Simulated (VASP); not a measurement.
Nd2Si3:

```xyz
5
Lattice="4.0600 0.0000 0.0000 -2.0300 3.5161 0.0000 0.0000 0.0000 8.2526" Properties=species:S:1:pos:R:3 pbc="T T T"
Nd    0.0000    0.0000    6.2186
Nd    0.0000    0.0000    2.0340
Si    2.0300    1.1720    4.1263
Si    2.0300    1.1720    0.0000
Si    0.0000    2.3440    4.1263
```

The cell comes from a database or a generator and needn't be the stable form of this composition.

| Quantity | Value |
| --- | --- |
| Program | VASP 6.6.1 |
| Task | relaxation of cell and atoms |
| Functional | PBE |
| Dispersion | rVV10 |
| Potentials or basis | VASP PAW PBE potentials, release 64 (Nd_3, Si), 4f in core |
| Cutoff | 600 eV |
| k mesh | 5 × 5 × 3 |
| Occupations | gaussian, width 0.05 eV |
| Spin | collinear spin, antiferromagnetic start, spin-orbit coupling |
| Starting moments | [[3.0, 0.0, 0.0], [-3.0, -0.0, -0.0], [0.0, 0.0, 0.0], [0.0, 0.0, 0.0], [0.0, 0.0, 0.0]] μB |
| Hubbard terms | Nd f U = 8 eV |

At the start: pressure -0.3 GPa; volume 23.56 Å³/atom.

**Question.** Where does the relaxation end?

**Answer.** Over 6 steps the energy falls by 2.4 meV/atom and the volume is 23.46 Å³/atom (-0.4 %); space group P-6m2 (No. 187, to 0.05 Å); moment 0.00 μB per cell.

Step by step:
| step | energy change (eV) | largest force (eV/Å) | pressure (GPa) | volume (Å³) |
| --- | --- | --- | --- | --- |
| 1 | 0.0000 | 0.2654 | -0.32 | 117.81 |
| 2 | -0.0076 | 0.1708 | 0.19 | 117.01 |
| 3 | -0.0090 | 0.1131 | 0.50 | 116.54 |
| 4 | -0.0116 | 0.0344 | -0.18 | 117.53 |
| 5 | -0.0116 | 0.0398 | -0.13 | 117.45 |
| 6 | -0.0119 | 0.0090 | -0.02 | 117.30 |

Final structure:
```
CELL_PARAMETERS angstrom
4.06978 0.00000 0.00000
-2.03489 3.52453 0.00000
0.00000 0.00000 8.17727
ATOMIC_POSITIONS crystal
Nd 0.00000 0.00000 0.75797
Nd 0.00000 0.00000 0.24203
Si 0.66667 0.33333 0.50000
Si 0.66667 0.33333 0.00000
Si 0.33333 0.66667 0.50000
```

Caveat: the magnetic or orbital state may not be the lowest; U is put on an f shell that these potentials keep in the core, so it has next to no effect.

Time and hardware: the VASP run behind this (5 atoms in its input) took 67 min on one MPI rank of Intel Xeon Platinum 8488C (Sapphire Rapids). Command: `mpirun -np 1 vasp_ncl > vasp.out`. The host was shared with other jobs.
